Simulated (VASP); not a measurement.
# TaAl3 (I4/mmm) in VASP: notebook

Runs on TaAl3. Level: PBE. Tasks: single point.

All numbers are computed with VASP 6.6.1; they aren't measurements. Logs are shortened: lines on timing, memory, paths and dates and some standing lists are left out, and cuts for length are marked.

## 1. Starting point

Symmetry: I4/mmm, No. 139, tetragonal system. The conventional cell has a = 3.841 Å, b = 3.841 Å, c = 8.540 Å, α = 90.00°, β = 90.00°, γ = 90.00°. Ta (site symmetry 4/mmm) has 12 Al at 2.72 to 2.87 Å as nearest neighbours. Al (site symmetry 4/mmm) has 4 Ta at 2.72 Å and 8 Al at 2.87 Å as nearest neighbours. Al (site symmetry -4m2) has 8 Al at 2.72 to 2.87 Å and 4 Ta at 2.87 Å as nearest neighbours.

## 2. Single point, PBE

The input, INCAR:

```
  PREC = Accurate
  ENCUT = 520
  EDIFF = 1E-6
  ISMEAR = 0
  SIGMA = 0.1
  LREAL = F
  LASPH = T
  NELM = 100
  ALGO = Fast
  ISIF = 2
  LWAVE = F
  LCHARG = F
  GGA = PE
  NBANDS = 18
```

The input, KPOINTS:

```
Automatic mesh
0
Gamma
  6 6 6
```

The input, POSCAR:

```
TaAl3
1.0
   -1.9206000000      1.9206000000      4.2701000000
    1.9206000000     -1.9206000000      4.2701000000
    1.9206000000      1.9206000000     -4.2701000000
Ta Al
1 3
Direct
    0.5000000000      0.5000000000      0.0000000000
    0.0000000000      0.0000000000      0.0000000000
    0.7500000000      0.2500000000      0.5000000000
    0.2500000000      0.7500000000      0.5000000000
```

Potentials or basis: VASP PAW PBE potentials, release 64 (Ta_pv, Al).

Started as:

```sh
cat potpaw_PBE.64/Ta_pv/POTCAR potpaw_PBE.64/Al/POTCAR > POTCAR
mpirun -np 1 vasp_std > vasp.out
```

OUTCAR:

```text
PREC = Accurate
   ENCUT = 520
   EDIFF = 1E-6
   ISMEAR = 0
   LREAL = F
   LASPH = T
   NELM = 100
   ISIF = 2
   GGA = PE

 ion  position               nearest neighbor table
   1  0.500  0.500  0.000-   2 2.72   2 2.72   2 2.72   2 2.72   4 2.87   3 2.87   4 2.87   3 2.87
                             4 2.87   4 2.87   3 2.87   3 2.87
   2  0.000  0.000  0.000-   1 2.72   1 2.72   1 2.72   1 2.72   4 2.87   3 2.87   4 2.87   4 2.87
                             3 2.87   3 2.87   4 2.87   3 2.87
   3  0.750  0.250  0.500-   4 2.72   4 2.72   4 2.72   4 2.72   2 2.87   1 2.87   2 2.87   2 2.87
                             1 2.87   1 2.87   2 2.87   1 2.87
   4  0.250  0.750  0.500-   3 2.72   3 2.72   3 2.72   3 2.72   2 2.87   1 2.87   2 2.87   1 2.87
                             2 2.87   2 2.87   1 2.87   1 2.87

  LATTYP: Found a body centered tetragonal cell.
 ALAT       =     3.8412000000
 C/A-ratio  =     2.2233156305

  Lattice vectors:

 A1 = (  -1.9206000000,   1.9206000000,   4.2701000000)
 A2 = (   1.9206000000,  -1.9206000000,   4.2701000000)
 A3 = (   1.9206000000,   1.9206000000,  -4.2701000000)

Analysis of symmetry for initial positions (statically):
=====================================================================
 Subroutine PRICEL returns:
 Original cell was already a primitive cell.

 Routine SETGRP: Setting up the symmetry group for a
 body centered tetragonal supercell.

 Subroutine GETGRP returns: Found 16 space group operations
 (whereof 16 operations were pure point group operations)
 out of a pool of 16 trial point group operations.

The static configuration has the point symmetry D_4h.

Analysis of symmetry for dynamics (positions and initial velocities):
=====================================================================
 Subroutine PRICEL returns:
 Original cell was already a primitive cell.

 Routine SETGRP: Setting up the symmetry group for a
 body centered tetragonal supercell.

 Subroutine GETGRP returns: Found 16 space group operations
 (whereof 16 operations were pure point group operations)
 out of a pool of 16 trial point group operations.

The dynamic configuration has the point symmetry D_4h.

 Subroutine INISYM returns: Found 16 space group operations
 (whereof 16 operations are pure point group operations),
 and found     1 'primitive' translations

----------------------------------------------------------------------------------------

                                     Primitive cell

  volume of cell :      63.0045

  direct lattice vectors                    reciprocal lattice vectors
    -1.920600000  1.920600000  4.270100000     0.000000000  0.260335312  0.117093277
     1.920600000 -1.920600000  4.270100000     0.260335312  0.000000000  0.117093277
     1.920600000  1.920600000 -4.270100000     0.260335312  0.260335312  0.000000000

  length of vectors
     5.060747250  5.060747250  5.060747250     0.285456319  0.285456319  0.368169729

  position of ions in fractional coordinates (direct lattice)
     0.500000000  0.500000000  0.000000000
     0.000000000  0.000000000  0.000000000
     0.750000000  0.250000000  0.500000000
     0.250000000  0.750000000  0.500000000

  ion indices of the primitive-cell ions
   primitive index   ion index
                 1           1
                 2           2
                 3           3
                 4           4

----------------------------------------------------------------------------------------

 KPOINTS: Automatic mesh

Automatic generation of k-mesh.
 Grid dimensions read from file:
 generate k-points for:    6    6    6

 Generating k-lattice:

  Cartesian coordinates                     Fractional coordinates (reciprocal lattice)
     0.000000000  0.043389219  0.019515546     0.166666667  0.000000000 -0.000000000
     0.043389219  0.000000000  0.019515546     0.000000000  0.166666667 -0.000000000
     0.043389219  0.043389219  0.000000000     0.000000000  0.000000000  0.166666667

  Length of vectors
     0.047576053  0.047576053  0.061361621

  Shift w.r.t. Gamma in fractional coordinates (k-lattice)
     0.000000000  0.000000000  0.000000000

 Subroutine IBZKPT returns following result:
 ===========================================

 Found     30 irreducible k-points:

 Following reciprocal coordinates:
            Coordinates               Weight
  0.000000  0.000000  0.000000      1.000000
  0.166667  0.000000  0.000000      8.000000
  0.333333  0.000000 -0.000000      8.000000
  0.500000  0.000000 -0.000000      4.000000
  0.166667  0.166667  0.000000      8.000000
  0.333333  0.166667 -0.000000     16.000000
[... 16 lines left out ...]
 -0.333333 -0.333333  0.166667      8.000000
 -0.166667 -0.333333  0.166667      8.000000
 [... further k-points ...]
   k-points           NKPTS =     30   k-points in BZ     NKDIM =     30   number of bands    NBANDS=     18
   number of dos      NEDOS =    301   number of ions     NIONS =      4
   total plane-waves  NPLWV =  64000
   dimension x,y,z NGX =    40 NGY =   40 NGZ =   40
   dimension x,y,z NGXF=    80 NGYF=   80 NGZF=   80
   ions per type =               1   3
   NGX,Y,Z   is equivalent  to a cutoff of  13.14, 13.14, 13.14 a.u.
   NGXF,Y,Z  is equivalent  to a cutoff of  26.28, 26.28, 26.28 a.u.
 SYSTEM =  unknown system
   PREC   = accura    normal or accurate (medium, high low for compatibility)
   ISTART =      0    job   : 0-new  1-cont  2-samecut
   ICHARG =      2    charge: 1-file 2-atom 10-const
   ISPIN  =      1    spin polarized calculation?
   LNONCOLLINEAR =      F non collinear calculations
   LSORBIT =      F    spin-orbit coupling
   LASPH  =      T    aspherical Exc in radial PAW
   ENCUT  =  520.0 eV  38.22 Ry    6.18 a.u.   9.41  9.41  9.41*2*pi/ulx,y,z
   NELM   =    100;   NELMIN=  2; NELMDL= -5     # of ELM steps
   EDIFF  = 0.1E-05   stopping-criterion for ELM
   LREAL  =      F    real-space projection
   EDIFFG = 0.1E-04   stopping-criterion for IOM
   NSW    =      0    number of steps for IOM
   IBRION =     -1    ionic relax: 0-MD 1-quasi-New 2-CG
   NFREE  =      0    steps in history (QN), initial steepest desc. (CG)
   ISIF   =      2    stress and relaxation
   ISYM   =      2    0-nonsym 1-usesym 2-fastsym
   POTIM  = 0.5000    time-step for ionic-motion
   TEBEG  =    0.0;   TEEND  =   0.0 temperature during run
   PSTRESS=    0.0 pullay stress
   NELECT =      20.0000    total number of electrons
   NUPDOWN=      -1.0000    fix difference up-down
   EMIN   =  10.00;   EMAX   =-10.00  energy-range for DOS
   EFERMI =   0.00;   METHOD = LEGACY
   ISMEAR =     0;   SIGMA  =   0.10  broadening in eV -4-tet -1-fermi 0-gaus
   EFERMI_NEDOS =   21; number of points for ismear=-14 and -15
   IALGO  =     68    algorithm
   IMIX   =      4    mixing-type and parameters
     AMIX     =   0.40;   BMIX     =  1.00
     AMIX_MAG =   1.60;   BMIX_MAG =  1.00
  volume/ion in A,a.u.               =      15.75       106.29
  Fermi-wavevector in a.u.,A,eV,Ry     =   1.116763  2.110375 16.968625  1.247159
  Thomas-Fermi vector in A             =   2.253379
   LORBIT       =      0    0 simple, 1 ext, 2 COOP (PROOUT), +10 PAW based schemes
   GGA     = PE    functional components
   LHFCALC =     F    Hartree Fock is set to
   AEXX    =    0.0000 exact exchange contribution
   IVDW    =     0    specifies the selected vdW correction
   LEPSILON=     F    determine dielectric tensor
   LRPA    =     F    only Hartree local field effects (RPA)
 non-spin polarized calculation
 RMM-DIIS sequential band-by-band and
 Gauss-broadening in eV      SIGMA  =   0.10
  energy-cutoff  :      520.00
  volume of cell :       63.00
 maximum number of plane-waves:      1719
 NGX is ok and might be reduce to    40
   NGX = 19   NGY = 19   NGZ = 19

 number of electron      20.0000000 magnetization

 Free energy of the ion-electron system (eV)
  ---------------------------------------------------
  ext. energy  EPLUGINS =         0.00000000
  ---------------------------------------------------
  free energy    TOTEN  =       -24.31225912 eV

  energy without entropy =      -24.31105842  energy(sigma->0) =      -24.31165877

 E-fermi :   8.1634     XC(G=0): -11.1261

 val. band max:        8.0564870260   @ k =   0.5000   0.5000   0.5000
 cond. band min:       8.2373332840   @ k =   0.0000   0.0000   0.0000
 fundamental gap:      0.1808462580
 Fermi energy:         8.1634122832

 k-point     1 :       0.0000    0.0000    0.0000
  band No.  band energies     occupation
      1     -26.2160      2.00000
      2     -26.2160      2.00000
      3     -26.0163      2.00000
      4      -2.8582      2.00000
      5       4.0586      2.00000
      6       5.0683      2.00000
[... 10 lines left out ...]
     17      13.0176      0.00000
     18      14.1714      0.00000

 k-point     2 :       0.1667    0.0000    0.0000
  band No.  band energies     occupation
      1     -26.2282      2.00000
      2     -26.2152      2.00000
      3     -26.0157      2.00000
      4      -2.4796      2.00000
      5       3.5444      2.00000
      6       4.5510      2.00000
[... 10 lines left out ...]
     17      13.6508      0.00000
     18      14.9295      0.00000

 k-point     3 :       0.3333    0.0000   -0.0000
  band No.  band energies     occupation
      1     -26.2524      2.00000
      2     -26.2136      2.00000
      3     -26.0147      2.00000
      4      -1.3906      2.00000
      5       2.1717      2.00000
      6       3.5684      2.00000
[... 10 lines left out ...]
     17      13.9860      0.00000
     18      14.0595      0.00000

 k-point     4 :       0.5000    0.0000   -0.0000
  band No.  band energies     occupation
      1     -26.2644      2.00000
      2     -26.2128      2.00000
      3     -26.0141      2.00000
      4       0.2015      2.00000
      5       0.3333      2.00000
      6       3.2506      2.00000
[... 10 lines left out ...]
     17      13.5522      0.00000
     18      14.6267      0.00000

 k-point     5 :       0.1667    0.1667    0.0000
  band No.  band energies     occupation
      1     -26.2279      2.00000
      2     -26.2265      2.00000
      3     -26.0155      2.00000
      4      -1.9873      2.00000
      5       2.8937      2.00000
      6       4.2499      2.00000
[... 10 lines left out ...]
     17      13.5198      0.00000
     18      15.1335      0.00000

 k-point     6 :       0.3333    0.1667   -0.0000
  band No.  band energies     occupation
      1     -26.2510      2.00000
      2     -26.2252      2.00000
      3     -26.0141      2.00000
      4      -0.8232      2.00000
      5       2.0558      2.00000
      6       3.1233      2.00000
[... 10 lines left out ...]
     17      14.3553      0.00000
     18      15.2862      0.00000

 k-point     7 :       0.5000    0.1667    0.0000
  band No.  band energies     occupation
      1     -26.2628      2.00000
      2     -26.2242      2.00000
      3     -26.0130      2.00000
      4       0.2665      2.00000
      5       0.8364      2.00000
      6       3.2307      2.00000
[... 10 lines left out ...]
     17      14.2569      0.00000
     18      15.1322      0.00000

 k-point     8 :      -0.3333    0.1667    0.0000
  band No.  band energies     occupation
      1     -26.2510      2.00000
      2     -26.2251      2.00000
      3     -26.0132      2.00000
      4      -1.2770      2.00000
      5       2.6849      2.00000
      6       4.1572      2.00000
[... 10 lines left out ...]
     17      14.1282      0.00000
     18      14.7702      0.00000
[... 229 lines left out ...]
     17      14.9140      0.00000
     18      15.1827      0.00000

 k-point    20 :       0.5000    0.5000    0.1667
  band No.  band energies     occupation
      1     -26.2483      2.00000
      2     -26.2482      2.00000
      3     -26.0124      2.00000
      4       1.0058      2.00000
      5       1.3951      2.00000
      6       2.9089      2.00000
[... 10 lines left out ...]
     17      14.1608      0.00000
     18      15.0725      0.00000

 k-point    21 :      -0.3333    0.5000    0.1667
  band No.  band energies     occupation
      1     -26.2511      2.00000
      2     -26.2253      2.00000
      3     -26.0151      2.00000
      4       0.0111      2.00000
      5       1.2763      2.00000
      6       2.1426      2.00000
[... 10 lines left out ...]
     17      14.5906      0.00000
     18      15.3592      0.00000

 k-point    22 :      -0.1667    0.5000    0.1667
  band No.  band energies     occupation
      1     -26.2525      2.00000
      2     -26.2137      2.00000
      3     -26.0160      2.00000
      4      -0.7110      2.00000
      5       1.5447      2.00000
      6       2.2094      2.00000
[... 10 lines left out ...]
     17      14.3149      0.00000
     18      15.6815      0.00000

 k-point    23 :      -0.3333   -0.3333    0.1667
  band No.  band energies     occupation
      1     -26.2279      2.00000
      2     -26.2269      2.00000
      3     -26.0175      2.00000
      4      -1.2725      2.00000
      5       1.3215      2.00000
      6       3.9241      2.00000
[... 10 lines left out ...]
     17      14.1336      0.00000
     18      15.0169      0.00000

 k-point    24 :      -0.1667   -0.3333    0.1667
  band No.  band energies     occupation
      1     -26.2283      2.00000
      2     -26.2154      2.00000
      3     -26.0177      2.00000
      4      -1.9841      2.00000
      5       1.8946      2.00000
      6       4.0889      2.00000
[... 10 lines left out ...]
     17      14.3740      0.00000
     18      15.3446      0.00000

 [... further k-points ...]

------------------------ aborting loop because EDIFF is reached ----------------------------------------

  FORCE on cell =-STRESS in cart. coord.  units (eV):
  Direction    XX          YY          ZZ          XY          YZ          ZX
  --------------------------------------------------------------------------------------
  -------------------------------------------------------------------------------------
  Total        0.7145642      0.7145642      0.4675060      0.0000000      0.0000000      0.0000000
  in kB       18.1710464     18.1710464     11.8884686      0.0000000      0.0000000      0.0000000
  external PRESSURE =      16.0768538 kB  Pullay stress =       0.0000000 kB

 VOLUME and BASIS-vectors are now :
 -----------------------------------------------------------------------------
  energy-cutoff  :      520.00
  volume of cell :       63.00
      direct lattice vectors                 reciprocal lattice vectors
    -1.920600000  1.920600000  4.270100000     0.000000000  0.260335312  0.117093277
     1.920600000 -1.920600000  4.270100000     0.260335312  0.000000000  0.117093277
     1.920600000  1.920600000 -4.270100000     0.260335312  0.260335312  0.000000000

 POSITION                                       TOTAL-FORCE (eV/Angst)
 -----------------------------------------------------------------------------------
      0.00000      0.00000      4.27010         0.000000      0.000000      0.000000
      0.00000      0.00000      0.00000         0.000000      0.000000      0.000000
      0.00000      1.92060      2.13505        -0.000000     -0.000000     -0.000000
      1.92060      0.00000      2.13505         0.000000      0.000000      0.000000
 -----------------------------------------------------------------------------------
    total drift:                               -0.000000     -0.000000      0.000000

  FREE ENERGIE OF THE ION-ELECTRON SYSTEM (eV)
  ---------------------------------------------------
  free  energy   TOTEN  =       -24.3122591225 eV

  energy  without entropy=      -24.3110584187  energy(sigma->0) =      -24.31165877
```

Wall time 58 s (1 thread of Intel Xeon Platinum 8375C at 2.90GHz (Ice Lake), shared host); peak memory 0.24 GiB.

What came out:

- Free energy: -24.3123 eV
- Pressure: 1.6 GPa
- Band gap on the k mesh: none (metal or under the smearing width)

Stress tensor (GPa, compression positive):
```
1.82 0.00 0.00
0.00 1.82 0.00
0.00 0.00 1.19
```

Levels at points of the mesh, in eV from the Fermi level:
| k point | band 8 | band 9 | band 10 | band 11 | band 12 | band 13 |
| --- | --- | --- | --- | --- | --- | --- |
| (0.00, 0.00, 0.00) | -2.32 | -2.32 | 0.07 | 1.20 | 1.20 | 1.65 |
| (0.50, 0.00, 0.00) | -2.35 | -1.40 | -0.40 | 1.53 | 1.54 | 2.47 |
| (0.50, 0.50, 0.00) | -3.50 | -3.17 | -2.23 | 1.04 | 2.02 | 2.34 |
| (0.50, 0.50, 0.50) | -1.46 | -1.36 | -0.11 | -0.11 | 0.27 | 2.83 |

Caveat: the k mesh is coarse (spacing up to 0.39 Å⁻¹), so the values aren't converged. Spin-orbit coupling is left out, which matters for the levels of Ta.

(Continued in part 2 of 2.)
